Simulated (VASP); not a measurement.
# KNiF3 (Pm-3m) in VASP: single point with PBEsol

Aim: the single point of KNiF3 with PBEsol.

All numbers are computed with VASP 6.6.1; they aren't measurements. Logs are shortened: lines on timing, memory, paths and dates and some standing lists are left out, and cuts for length are marked.

## (1) The cell of the first run

The structure is cubic, space group Pm-3m (No. 221). The conventional cell has a = 4.000 Å, b = 4.000 Å, c = 4.000 Å, α = 90.00°, β = 90.00°, γ = 90.00°. Within 3.7 Å of K (site symmetry m-3m) lie 12 F at 2.83 Å and 8 Ni at 3.46 Å. Ni (site symmetry m-3m) has 6 F at 2.00 Å within 2.6 Å. F (site symmetry 4/mmm) has 2 Ni at 2.00 Å within 2.6 Å.

## (2) Single point, PBEsol, collinear spin, ferromagnetic start

INCAR reads:

```
SYSTEM = KNiF3
  PREC = Accurate
  ENCUT = 520
  EDIFF = 1E-7
  ISMEAR = 0
  SIGMA = 0.05
  LREAL = .FALSE.
  LASPH = .TRUE.
  NELM = 150
  ALGO = Normal
  ISIF = 2
  LWAVE = .FALSE.
  LCHARG = .FALSE.
  ISPIN = 2
  MAGMOM = 0 2 0 0 0
  LORBIT = 11
  LMAXMIX = 4
  GGA = PS
  NBANDS = 32
```

KPOINTS reads:

```
regular mesh
0
G
  6 6 6
  0 0 0
```

POSCAR reads:

```
KNiF3
1.0
    4.0000000000      0.0000000000      0.0000000000
    0.0000000000      4.0000000000      0.0000000000
    0.0000000000      0.0000000000      4.0000000000
K Ni F
1 1 3
Direct
    0.0000000000      0.0000000000      0.0000000000
    0.5000000000      0.5000000000      0.5000000000
    0.5000000000      0.5000000000      0.0000000000
    0.0000000000      0.5000000000      0.5000000000
    0.5000000000      0.0000000000      0.5000000000
```

Potentials or basis: VASP PAW PBE potentials, release 64 (K_sv, Ni, F).

Command:

```sh
$ cat potpaw_PBE.64/K_sv/POTCAR potpaw_PBE.64/Ni/POTCAR potpaw_PBE.64/F/POTCAR > POTCAR
$ mpirun -np 1 vasp_std > vasp.out
```

OUTCAR:

```text
SYSTEM = KNiF3
   PREC = Accurate
   ENCUT = 520
   EDIFF = 1E-7
   ISMEAR = 0
   LREAL = .FALSE.
   LASPH = .TRUE.
   NELM = 150
   ISIF = 2
   ISPIN = 2
   LORBIT = 11
   GGA = PS

 ion  position               nearest neighbor table
   1  0.000  0.000  0.000-   3 2.83   4 2.83   5 2.83   4 2.83   5 2.83   3 2.83   4 2.83   4 2.83
                             3 2.83   5 2.83   5 2.83   3 2.83
   2  0.500  0.500  0.500-   3 2.00   4 2.00   5 2.00   3 2.00   5 2.00   4 2.00
   3  0.500  0.500  0.000-   2 2.00   2 2.00   1 2.83   1 2.83   1 2.83   1 2.83
   4  0.000  0.500  0.500-   2 2.00   2 2.00   1 2.83   1 2.83   1 2.83   1 2.83
   5  0.500  0.000  0.500-   2 2.00   2 2.00   1 2.83   1 2.83   1 2.83   1 2.83

  LATTYP: Found a simple cubic cell.
 ALAT       =     4.0000000000

  Lattice vectors:

 A1 = (   4.0000000000,   0.0000000000,   0.0000000000)
 A2 = (   0.0000000000,   4.0000000000,   0.0000000000)
 A3 = (   0.0000000000,   0.0000000000,   4.0000000000)

Analysis of symmetry for initial positions (statically):
=====================================================================
 Subroutine PRICEL returns:
 Original cell was already a primitive cell.

 Routine SETGRP: Setting up the symmetry group for a
 simple cubic supercell.

 Subroutine GETGRP returns: Found 48 space group operations
 (whereof 48 operations were pure point group operations)
 out of a pool of 48 trial point group operations.

The static configuration has the point symmetry O_h .

Analysis of symmetry for dynamics (positions and initial velocities):
=====================================================================
 Subroutine PRICEL returns:
 Original cell was already a primitive cell.

 Routine SETGRP: Setting up the symmetry group for a
 simple cubic supercell.

 Subroutine GETGRP returns: Found 48 space group operations
 (whereof 48 operations were pure point group operations)
 out of a pool of 48 trial point group operations.

The dynamic configuration has the point symmetry O_h .

Analysis of structural, dynamic, and magnetic symmetry:
=====================================================================
 Subroutine PRICEL returns:
 Original cell was already a primitive cell.

 Routine SETGRP: Setting up the symmetry group for a
 simple cubic supercell.

 Subroutine GETGRP returns: Found 48 space group operations
 (whereof 48 operations were pure point group operations)
 out of a pool of 48 trial point group operations.

The overall configuration has the point symmetry O_h .

 Subroutine INISYM returns: Found 48 space group operations
 (whereof 48 operations are pure point group operations),
 and found     1 'primitive' translations

----------------------------------------------------------------------------------------

                                     Primitive cell

  volume of cell :      64.0000

  direct lattice vectors                    reciprocal lattice vectors
     4.000000000  0.000000000  0.000000000     0.250000000  0.000000000  0.000000000
     0.000000000  4.000000000  0.000000000     0.000000000  0.250000000  0.000000000
     0.000000000  0.000000000  4.000000000     0.000000000  0.000000000  0.250000000

  length of vectors
     4.000000000  4.000000000  4.000000000     0.250000000  0.250000000  0.250000000

  position of ions in fractional coordinates (direct lattice)
     0.000000000  0.000000000  0.000000000
     0.500000000  0.500000000  0.500000000
     0.500000000  0.500000000  0.000000000
     0.000000000  0.500000000  0.500000000
     0.500000000  0.000000000  0.500000000

  ion indices of the primitive-cell ions
   primitive index   ion index
                 1           1
                 2           2
                 3           3
                 4           4
                 5           5

----------------------------------------------------------------------------------------

 KPOINTS: regular mesh

Automatic generation of k-mesh.
 Grid dimensions read from file:
 generate k-points for:    6    6    6

 Generating k-lattice:

  Cartesian coordinates                     Fractional coordinates (reciprocal lattice)
     0.041666667  0.000000000  0.000000000     0.166666667  0.000000000  0.000000000
     0.000000000  0.041666667  0.000000000     0.000000000  0.166666667  0.000000000
     0.000000000  0.000000000  0.041666667     0.000000000  0.000000000  0.166666667

  Length of vectors
     0.041666667  0.041666667  0.041666667

  Shift w.r.t. Gamma in fractional coordinates (k-lattice)
     0.000000000  0.000000000  0.000000000

 Subroutine IBZKPT returns following result:
 ===========================================

 Found     20 irreducible k-points:

 Following reciprocal coordinates:
            Coordinates               Weight
  0.000000  0.000000  0.000000      1.000000
  0.166667  0.000000  0.000000      6.000000
  0.333333  0.000000  0.000000      6.000000
  0.500000  0.000000  0.000000      3.000000
  0.166667  0.166667  0.000000     12.000000
  0.333333  0.166667  0.000000     24.000000
[... 12 lines left out ...]
  0.500000  0.500000  0.333333      6.000000
  0.500000  0.500000  0.500000      1.000000
   k-points           NKPTS =     20   k-points in BZ     NKDIM =     20   number of bands    NBANDS=     32
   number of dos      NEDOS =    301   number of ions     NIONS =      5
   total plane-waves  NPLWV =  27000
   dimension x,y,z NGX =    30 NGY =   30 NGZ =   30
   dimension x,y,z NGXF=    60 NGYF=   60 NGZF=   60
   ions per type =               1   1   3
   NGX,Y,Z   is equivalent  to a cutoff of  12.47, 12.47, 12.47 a.u.
   NGXF,Y,Z  is equivalent  to a cutoff of  24.94, 24.94, 24.94 a.u.
 SYSTEM =  KNiF3
   PREC   = accura    normal or accurate (medium, high low for compatibility)
   ISTART =      0    job   : 0-new  1-cont  2-samecut
   ICHARG =      2    charge: 1-file 2-atom 10-const
   ISPIN  =      2    spin polarized calculation?
   LNONCOLLINEAR =      F non collinear calculations
   LSORBIT =      F    spin-orbit coupling
   LASPH  =      T    aspherical Exc in radial PAW
   ENCUT  =  520.0 eV  38.22 Ry    6.18 a.u.   7.44  7.44  7.44*2*pi/ulx,y,z
   NELM   =    150;   NELMIN=  2; NELMDL= -5     # of ELM steps
   EDIFF  = 0.1E-06   stopping-criterion for ELM
   LREAL  =      F    real-space projection
   EDIFFG = 0.1E-05   stopping-criterion for IOM
   NSW    =      0    number of steps for IOM
   IBRION =     -1    ionic relax: 0-MD 1-quasi-New 2-CG
   NFREE  =      0    steps in history (QN), initial steepest desc. (CG)
   ISIF   =      2    stress and relaxation
   ISYM   =      2    0-nonsym 1-usesym 2-fastsym
   POTIM  = 0.5000    time-step for ionic-motion
   TEBEG  =    0.0;   TEEND  =   0.0 temperature during run
   PSTRESS=    0.0 pullay stress
   NELECT =      40.0000    total number of electrons
   NUPDOWN=      -1.0000    fix difference up-down
   EMIN   =  10.00;   EMAX   =-10.00  energy-range for DOS
   EFERMI =   0.00;   METHOD = LEGACY
   ISMEAR =     0;   SIGMA  =   0.05  broadening in eV -4-tet -1-fermi 0-gaus
   EFERMI_NEDOS =   21; number of points for ismear=-14 and -15
   IALGO  =     38    algorithm
   IMIX   =      4    mixing-type and parameters
     AMIX     =   0.40;   BMIX     =  1.00
     AMIX_MAG =   1.60;   BMIX_MAG =  1.00
  volume/ion in A,a.u.               =      12.80        86.38
  Fermi-wavevector in a.u.,A,eV,Ry     =   1.399700  2.645049 26.655976  1.959159
  Thomas-Fermi vector in A             =   2.522733
   LORBIT       =     11    0 simple, 1 ext, 2 COOP (PROOUT), +10 PAW based schemes
   GGA     = PS    functional components
   LHFCALC =     F    Hartree Fock is set to
   AEXX    =    0.0000 exact exchange contribution
   IVDW    =     0    specifies the selected vdW correction
   LEPSILON=     F    determine dielectric tensor
   LRPA    =     F    only Hartree local field effects (RPA)
 spin polarized calculation
 Gauss-broadening in eV      SIGMA  =   0.05
  energy-cutoff  :      520.00
  volume of cell :       64.00
 maximum number of plane-waves:      1750
 NGX is ok and might be reduce to    30
   NGX = 15   NGY = 15   NGZ = 15

 number of electron      39.9999940 magnetization       1.9999970

 Free energy of the ion-electron system (eV)
  ---------------------------------------------------
  ext. energy  EPLUGINS =         0.00000000
  ---------------------------------------------------
  free energy    TOTEN  =       -23.80540822 eV

  energy without entropy =      -23.80540821  energy(sigma->0) =      -23.80540821

 E-fermi :   1.8413     XC(G=0): -10.3350

 val. band max:        1.6457818107   @ k =   0.5000   0.5000   0.5000
 cond. band min:       2.0352351762   @ k =   0.0000   0.0000   0.0000
 fundamental gap:      0.3894533655
 Fermi energy:         1.8413303985

 spin component 1

 k-point     1 :       0.0000    0.0000    0.0000
  band No.  band energies     occupation
      1     -26.4546      1.00000
      2     -21.3716      1.00000
      3     -20.7384      1.00000
      4     -20.7384      1.00000
      5     -10.0167      1.00000
      6     -10.0167      1.00000
[... 24 lines left out ...]
     31      15.1549      0.00000
     32      20.6091      0.00000

 k-point     2 :       0.1667    0.0000    0.0000
  band No.  band energies     occupation
      1     -26.4472      1.00000
      2     -21.3398      1.00000
      3     -20.7650      1.00000
      4     -20.7359      1.00000
      5     -10.0139      1.00000
      6     -10.0027      1.00000
[... 24 lines left out ...]
     31      15.3639      0.00000
     32      19.6823      0.00000
[... 593 lines left out ...]
     31      15.4492      0.00000
     32      15.5019      0.00000

 k-point    20 :       0.5000    0.5000    0.5000
  band No.  band energies     occupation
      1     -26.3904      1.00000
      2     -20.8669      1.00000
      3     -20.8669      1.00000
      4     -20.8669      1.00000
      5     -10.2109      1.00000
      6     -10.2109      1.00000
[... 24 lines left out ...]
     31      14.0744      0.00000
     32      15.7163      0.00000
 Fermi energy:         1.8413303985

 spin component 2

 k-point     1 :       0.0000    0.0000    0.0000
  band No.  band energies     occupation
      1     -26.4546      1.00000
      2     -21.2071      1.00000
      3     -20.5597      1.00000
      4     -20.5597      1.00000
      5     -10.0165      1.00000
      6     -10.0165      1.00000
[... 24 lines left out ...]
     31      15.2949      0.00000
     32      20.7431      0.00000

 k-point     2 :       0.1667    0.0000    0.0000
  band No.  band energies     occupation
      1     -26.4473      1.00000
      2     -21.1750      1.00000
      3     -20.5886      1.00000
      4     -20.5573      1.00000
      5     -10.0133      1.00000
      6     -10.0026      1.00000
[... 24 lines left out ...]
     31      15.4975      0.00000
     32      19.8308      0.00000
[... 593 lines left out ...]
     31      15.4657      0.00000
     32      15.6864      0.00000

 k-point    20 :       0.5000    0.5000    0.5000
  band No.  band energies     occupation
      1     -26.3912      1.00000
      2     -20.6996      1.00000
      3     -20.6996      1.00000
      4     -20.6996      1.00000
      5     -10.2100      1.00000
      6     -10.2100      1.00000
[... 24 lines left out ...]
     31      14.1106      0.00000
     32      15.8999      0.00000

------------------------ aborting loop because EDIFF is reached ----------------------------------------

  FORCE on cell =-STRESS in cart. coord.  units (eV):
  Direction    XX          YY          ZZ          XY          YZ          ZX
  --------------------------------------------------------------------------------------
  -------------------------------------------------------------------------------------
  Total        0.0021781      0.0021781      0.0021781     -0.0000000     -0.0000000     -0.0000000
  in kB        0.0545257      0.0545257      0.0545257     -0.0000000     -0.0000000     -0.0000000
  external PRESSURE =       0.0545257 kB  Pullay stress =       0.0000000 kB

 VOLUME and BASIS-vectors are now :
 -----------------------------------------------------------------------------
  energy-cutoff  :      520.00
  volume of cell :       64.00
      direct lattice vectors                 reciprocal lattice vectors
     4.000000000  0.000000000  0.000000000     0.250000000  0.000000000  0.000000000
     0.000000000  4.000000000  0.000000000     0.000000000  0.250000000  0.000000000
     0.000000000  0.000000000  4.000000000     0.000000000  0.000000000  0.250000000

 POSITION                                       TOTAL-FORCE (eV/Angst)
 -----------------------------------------------------------------------------------
      0.00000      0.00000      0.00000         0.000000      0.000000      0.000000
      2.00000      2.00000      2.00000         0.000000      0.000000      0.000000
      2.00000      2.00000      0.00000         0.000000      0.000000      0.000000
      0.00000      2.00000      2.00000         0.000000      0.000000      0.000000
      2.00000      0.00000      2.00000         0.000000      0.000000      0.000000
 -----------------------------------------------------------------------------------
    total drift:                                0.000000      0.000000     -0.000000

  FREE ENERGIE OF THE ION-ELECTRON SYSTEM (eV)
  ---------------------------------------------------
  free  energy   TOTEN  =       -23.8054082152 eV

  energy  without entropy=      -23.8054082147  energy(sigma->0) =      -23.80540821

 total charge

# of ion       s       p       d       tot
------------------------------------------
    1        1.954   5.576   0.026   7.556
    2        0.299   0.394   8.157   8.850
    3        1.729   4.351   0.000   6.080
    4        1.729   4.351   0.000   6.080
    5        1.729   4.351   0.000   6.080
--------------------------------------------------
tot          7.440  19.023   8.183  34.646

 magnetization (x)

# of ion       s       p       d       tot
------------------------------------------
    1       -0.000  -0.000  -0.000  -0.001
    2        0.014   0.014   1.702   1.730
    3        0.007   0.076   0.000   0.083
    4        0.007   0.076   0.000   0.083
    5        0.007   0.076   0.000   0.083
--------------------------------------------------
tot          0.033   0.242   1.701   1.977
```

Run time: 64 s. Hardware: 1 thread of Intel Xeon 6975P-C (Granite Rapids), shared host; peak memory 0.22 GiB.

Results:

* Free energy: -23.8054 eV
* Pressure: 0.0 GPa
* Band gap on the k mesh: 0.39 eV (least direct gap 0.73 eV)
* Net moment: 2.00 μB per cell
* Site moments: K -0.00; Ni +1.73; F +0.08 μB
* Valence electrons inside the program's atomic spheres: K 7.56; Ni 8.85; F 6.08

Levels at points of the mesh, in eV from the valence-band top:
Spin up:
```tsv
k point	band 18	band 19	band 20	band 21	band 22	band 23	band 24	band 25
(0.00, 0.00, 0.00)	-2.61	-2.08	-2.08	-2.08	3.58	7.37	7.37	9.36
(0.50, 0.00, 0.00)	-2.07	-1.37	-1.37	-1.31	6.59	7.17	8.37	9.97
(0.50, 0.50, 0.00)	-1.37	-1.37	-1.17	0.00	7.62	8.92	9.40	9.40
(0.50, 0.50, 0.50)	-1.13	-1.13	0.00	0.00	7.43	7.43	7.43	10.52
```
Spin down:
| k point | band 17 | band 18 | band 19 | band 20 | band 21 | band 22 |
| --- | --- | --- | --- | --- | --- | --- |
| (0.00, 0.00, 0.00) | -1.01 | -1.01 | -1.01 | 0.39 | 0.39 | 3.76 |
| (0.50, 0.00, 0.00) | -0.99 | -0.39 | -0.39 | 0.39 | 1.25 | 6.95 |
| (0.50, 0.50, 0.00) | -0.39 | -0.39 | -0.15 | 0.72 | 2.38 | 7.84 |
| (0.50, 0.50, 0.50) | -0.12 | -0.12 | -0.12 | 2.38 | 2.38 | 7.48 |

Caveat: the PAW data sets were made with another functional, which shifts forces and pressure a little; a cell with one magnetic atom can't hold antiferromagnetic order, which such compounds often take. A k mesh can miss the band edges.
